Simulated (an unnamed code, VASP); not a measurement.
# Si2Ni in two plane-wave programs, part 2 of 2

Aim: how closely do two programs agree when they are given the same cell, functional and k mesh? The cell is taken from a series of runs on this material, whose earlier steps may have relaxed, scaled, displaced or heated it; both programs get it as it stands.

VASP 6.6.1 and the unnamed code.

So far: The structure; VASP: zone-centre phonons, PBEsol.

## Step 3: unnamed code: zone-centre phonons, PBEsol

Level of this step: the unnamed code beside VASP: Kohn-Sham DFT, plane waves, PBEsol (unnamed code).

The unnamed code runs on its PAW soft_1 files.

The same cell, functional, mesh and smearing now go to the unnamed code, which takes its cutoff from its data sets.

input.yaml reads:

```yaml
crystal:
  lattice:
    - [0.0, 2.6836029043, 2.7217416393]
    - [2.6836029043, 0.0, 2.7217416393]
    - [2.6836029043, 2.6836029043, 0.0]
  atoms:
    - { symbol: Si, position: [0.25, 0.25, 0.25] }
    - { symbol: Si, position: [0.75, 0.75, 0.75] }
    - { symbol: Ni, position: [0.0, 0.0, 0.0] }
kpoints:
  mp_grid: { grid: [16, 16, 16] }
hamiltonian:
  xc: pbesol
  pseudopotentials: { kind: paw, paw: { folder: soft_1 }, xc_functional: pbe }
scf:
  occupations: { method: methfessel_paxton, width: 0.2 }
output:
  eigenvalues: true
phonons:
  method: dfpt
```

On the command line:

```sh
dft run input.yaml --threads 4 --pin off --max-ram 10240MiB --backend cpu --events-out ev --progress --plain --runs-dir out
```

Numbers of over 12 decimals in the logs are rounded to 6 here.

Log:

```text
zone centre: on kpoints.mp_grid the ground state, and the responses unless they are solved on pairs of k-points, stand on 621 of the mesh's 4096 k-points, reduced under 4 symmetry operations, with k and −k counted as one. Each operation leaves every solved displacement unchanged or reverses it
Engine: dft, aarch64-unknown-linux-gnu
Pseudopotentials: kind: paw
Pseudopotential: Si, paw, valence charge 4, recommended cutoff 420 eV (normal), soft_1/Si.paw
Pseudopotential: Ni, paw, valence charge 18, recommended cutoff 420 eV (normal), soft_1/Ni.paw
Functional definition: PBEsol
  exchange = pbesol_x
  correlation = pbesol_c
Crystal: 3 atoms, lattice volume = 39.202 Å³
Basis set: ecut = 420 eV, 749 PW (Γ), exchange–correlation on 54×54×54 points (8 copies of the dense FFT grid, shifted against one another)
Bands: 17, of which v1, the nominal top of the filled ones, is band 13 counted from 1 (12 counted from 0)
Symmetry: 16 space group operations
k-points: 621 of 4096 (irreducible under 4 space group operations, time reversal used)
Non-local potential: Si, projectors of the file, l = 0: 2, l = 1: 2, l = 2: 1
Non-local potential: Ni, projectors of the file, l = 0: 3, l = 1: 2, l = 2: 3, l = 3: 1
PAW form: soft (Blöchl's): semilocal exchange-correlation on the pseudo side does not see the compensation charge
PAW frozen core: Si, regenerated for the run's functional, and the local potential with it (the file was generated under x = pbe(κ = 0.804, μ = 0.219515), c = pbe(β = 0.066725))
PAW frozen core: Ni, regenerated for the run's functional, and the local potential with it (the file was generated under x = pbe(κ = 0.804, μ = 0.219515), c = pbe(β = 0.066725))
PAW one-centre angular grid: Si, 110 points (default); XC on 64 Gauss nodes
PAW one-centre angular grid: Ni, 590 points (default); XC on 64 Gauss nodes
Initial density: superposition of atomic densities (chi_scale 0.1, normalization cell, long waves kept (reshape's long-wave potential 0.00 eV rms))
Initial wavefunctions: pseudopotential atomic-orbital guess
Functional: x = pbesol(κ = 0.804, μ = 0.123457), c = pbesol(β = 0.046)
SCF iter   1: F=—  HF=-7050.188485 eV  |F-HF|=—  |Δ(HF+E_count)|=         —  Δρ=8.47e-2  dr2=3.76e0  ethr=3.10e-3  ⟨swp⟩=5.3  Hψ=53554  notcnv=0
preconditioner: auto → Kerker (q_TF=auto, 2.548 Å⁻¹)  [metal: Δε(μ)=0.012 eV  Ē_g=8.894 eV  σ=0.200 eV  W_gap=0.05  n_scr=14 (ndim 8)  ℏωp=25.2 eV  f_vac=0.000  D(μ)=0.79/eV (n_scr^D=0)]
SCF iter   2: F=—  HF=-7049.674693 eV  |F-HF|=—  |Δ(HF+E_count)|=   5.14e-1  S|Δr|=    0.00e0  Δρ=3.92e-2  dr2=1.08e0  ethr=3.10e-3  ⟨swp⟩=2.3  Hψ=18680  notcnv=0  defer=12
SCF iter   3: F=—  HF=-7049.361407 eV  |F-HF|=—  |Δ(HF+E_count)|=   3.13e-1  S|Δr|=    0.00e0  Δρ=2.36e-2  dr2=2.32e-1  ethr=3.10e-3  ⟨swp⟩=2.8  Hψ=20283  notcnv=0  defer=12
SCF iter   4: F=—  HF=-7049.325913 eV  |F-HF|=—  |Δ(HF+E_count)|=   3.55e-2  S|Δr|=    0.00e0  Δρ=9.69e-3  dr2=2.75e-2  ethr=8.92e-4  ⟨swp⟩=2.0  Hψ=17580  notcnv=0  defer=9
SCF iter   5: F=—  HF=-7049.325544 eV  |F-HF|=—  |Δ(HF+E_count)|=   3.69e-4  S|Δr|=    0.00e0  Δρ=4.61e-3  dr2=7.65e-3  ethr=1.06e-4  ⟨swp⟩=2.2  Hψ=15124  notcnv=0  defer=8
SCF iter   6: F=—  HF=-7049.325144 eV  |F-HF|=—  |Δ(HF+E_count)|=   4.00e-4  S|Δr|=    0.00e0  Δρ=2.26e-3  dr2=1.94e-3  ethr=2.94e-5  ⟨swp⟩=1.0  Hψ=10549  notcnv=0  defer=8
SCF iter   7: F=—  HF=-7049.324972 eV  |F-HF|=—  |Δ(HF+E_count)|=   1.72e-4  S|Δr|=    0.00e0  Δρ=3.23e-4  dr2=4.54e-5  ethr=7.47e-6  ⟨swp⟩=1.0  Hψ=10602  notcnv=0  defer=8
SCF iter   8: F=—  HF=-7049.324976 eV  |F-HF|=—  |Δ(HF+E_count)|=   4.09e-6  S|Δr|=    0.00e0  Δρ=2.76e-5  dr2=3.62e-7  ethr=1.74e-7  ⟨swp⟩=2.4  Hψ=15501  notcnv=0  defer=8
SCF iter   9: F=—  HF=-7049.324990 eV  |F-HF|=—  |Δ(HF+E_count)|=   1.40e-5  S|Δr|=    0.00e0  Δρ=5.99e-6  dr2=1.32e-8  ethr=1.39e-9  ⟨swp⟩=2.0  Hψ=15720  notcnv=0  defer=8
SCF iter  10: F=—  HF=-7049.324990 eV  |F-HF|=—  |Δ(HF+E_count)|=   1.09e-9  S|Δr|=    0.00e0  Δρ=5.34e-7  dr2=9.19e-11  ethr=5.06e-11  ⟨swp⟩=1.8  Hψ=14512  notcnv=0  defer=8
SCF iter  11: F=-7049.324990 eV  HF=-7049.324990 eV  |F-HF|=6.37e-12  |Δ(HF+E_count)|=  1.46e-11  S|Δr|=    0.00e0  Δρ=1.66e-7  dr2=9.47e-12  ethr=1.00e-12  ⟨swp⟩=6.2  Hψ=50882  notcnv=0
SCF 1 converged in 11 iterations: F = -7049.324990 eV  dr2 = 9.47e-12
  greatest PAW one-centre occupation: 1.000 electrons in one spin orbital (limit 2), on the Ni atom at site 2 (counted from 0), in its partial waves of l = 1
DFPT response loops at Γ: preconditioner auto → Kerker (q_TF=auto, 2.548 Å⁻¹) (partly filled bands, converged f_vac=0.000); β = 1.00, the filter's whole step (`scf.mixing.beta` (0.50) is not read by the response loops under this deck's `scf.mixing.preconditioner`; to damp them name `kerker` or `kerker_dos`, under which they read `scf.mixing.beta`, and type it under 1.00, their step now; both keys bind the ground state too); Broyden in place of MSR1
SCF converged after 11 iterations
Stability not checked: this state was not tested for a lower state beside it, because cold or Methfessel-Paxton smearing, or corrected tetrahedra, fill the levels in a way that the test cannot read (fill_not_monotonic; see scf.lower_state_search)
Free energy (F): -7049.324990 eV
Harris-Foulkes:  -7049.324990 eV  (|F-HF|=6.37e-12)
Internal energy: -7049.324769 eV  (E = F + TS)
E sigma→0 (E₀):  -7049.324935 eV
Entropy (-TS):   -0.000221 eV (-0.074 meV/atom)
Fermi energy:    13.244182 eV
--- Per-component energies (eV) ---
  E_band       = -344.925434
  E_kinetic    = 429.952789
  E_local      = -4196.622180  (includes V_loc(G=0)·N_el)
  E_nonlocal   = -75.430154
  E_hartree    = 2169.432962
  E_xc         = -228.514102
  E_vxc        = -247.055518  (∫ρ·V_xc dr)
  E_paw        = -2614.187938  (= ΣΔE_a)
  E_vpaw       = -594.637487  (= ΣTr[D̂ρ^β])
  E_aug_tail   = 0.000945  (compensation charges beyond the density's cutoff)
  E_ewald      = -2534.217501
  E_core_change = 0.260411  (= ΣΔE_core)
  E_smearing   = -0.000221  (= −TS)
  E_closure    = -0.000000  (closes the sum)
  Σ components = -7049.324990   (vs F -7049.324990, Δ=0.00e0)
--- Band table (eV; the first three rows and the last of 621) ---
  k-point 0: bands = [... 9 lower, 9.7018, 13.0130, 14.9166, 14.9166, 15.0967, 15.3461, 15.5050, 15.5050]
  k-point 1: bands = [... 9 lower, 9.6900, 12.9437, 14.1709, 14.5825, 14.6293, 15.8113, 15.8591, 16.3858]
  k-point 2: bands = [... 9 lower, 9.6601, 12.3772, 13.8579, 14.0921, 14.0940, 16.1748, 16.2612, 17.2343]
  k-point 620: bands = [... 9 lower, 9.5718, 9.5718, 9.7115, 10.0982, 12.9136, 14.6254, 20.9629, 21.6346]
--- Phonons (Γ-DFPT): 4 representative perturbations + reference, on 621 of 4096 k-points (Σ response iterations 12) ---
  k mesh reduced under 4 symmetry operations, with k and −k counted as one. Each operation leaves every solved displacement unchanged or reverses it
  ASR residual: 9.059e-5 → 0.000e0 eV/Å²; symmetrization residual: 8.986e-7 eV/Å²
  ASR residual per site (eV/Å²): 3.48e-5 3.48e-5 9.06e-5
  Γ frequencies (cm⁻¹): 0.00 0.00 0.00 308.95 308.95 310.91 317.79 333.56 333.56
  non-analytic LO–TO correction: not included (Born effective charges unavailable; polar crystals: no LO–TO splitting at Γ)
```

It took 42 s on 4 threads of Arm Neoverse V2, shared host; peak memory 1.4 GiB.

In the SCF lines HF is the Harris–Foulkes energy and dr2 the Hartree energy of the density residual, in eV; the loop may stop once dr2 is under the threshold and the program's other checks hold. Hψ counts applications of the Hamiltonian.

## Step 4: Comparison

Known differences besides the potentials themselves: the data sets hold 26 valence electrons in the unnamed code (on its PAW soft_1 files) and 18 in VASP; the cutoff is 420 eV in the unnamed code and 600 eV in VASP; the unnamed code makes its cores anew for this functional, VASP keeps those of its PBE data sets. Total energies have different zeros and are not compared.

The two programs side by side:

```csv
quantity,unnamed code,VASP,difference
optical mode 1 to 2 (cm⁻¹),308.9,309.6,-0.22 %
optical mode 3 (cm⁻¹),310.9,311.7,-0.24 %
optical mode 4 (cm⁻¹),317.8,316.9,+0.28 %
optical mode 5 to 6 (cm⁻¹),333.6,332.7,+0.25 %
```

Modes are paired by rising frequency, not by their patterns, so a pair may set unlike modes beside each other; they are those without the splitting of longitudinal modes.

## Step 5: Summary of results

| Property | Result |
| --- | --- |
| r.m.s. difference of the optical zone-centre modes, each program's sorted by frequency (zone-centre phonons, PBEsol) | 0.78 cm⁻¹ |

In words: The r.m.s. difference of the optical zone-centre modes, each program's sorted by frequency is 0.78 cm⁻¹ (zone-centre phonons, PBEsol). The data sets hold unlike numbers of valence electrons (26 in the unnamed code and 18 in VASP), so part of the differences may come from the potentials. How closely two codes agree says nothing of how well the functional describes the real material.

[Lines on the potential files, build, host, timing and source positions are cut from VASP's logs without a mark.]

[Logs are printed without paths, hosts, clocks, repeated set-up lines and the standing remarks that a program may print on its own settings, such as how far it seeks lower states.]

[Hosts, paths, dates, database ids (printed as entryN), source tags and the programs' standing remarks are cut or masked in the printed files.]

[VASP runs that did not converge can be left out without a line of their own.]
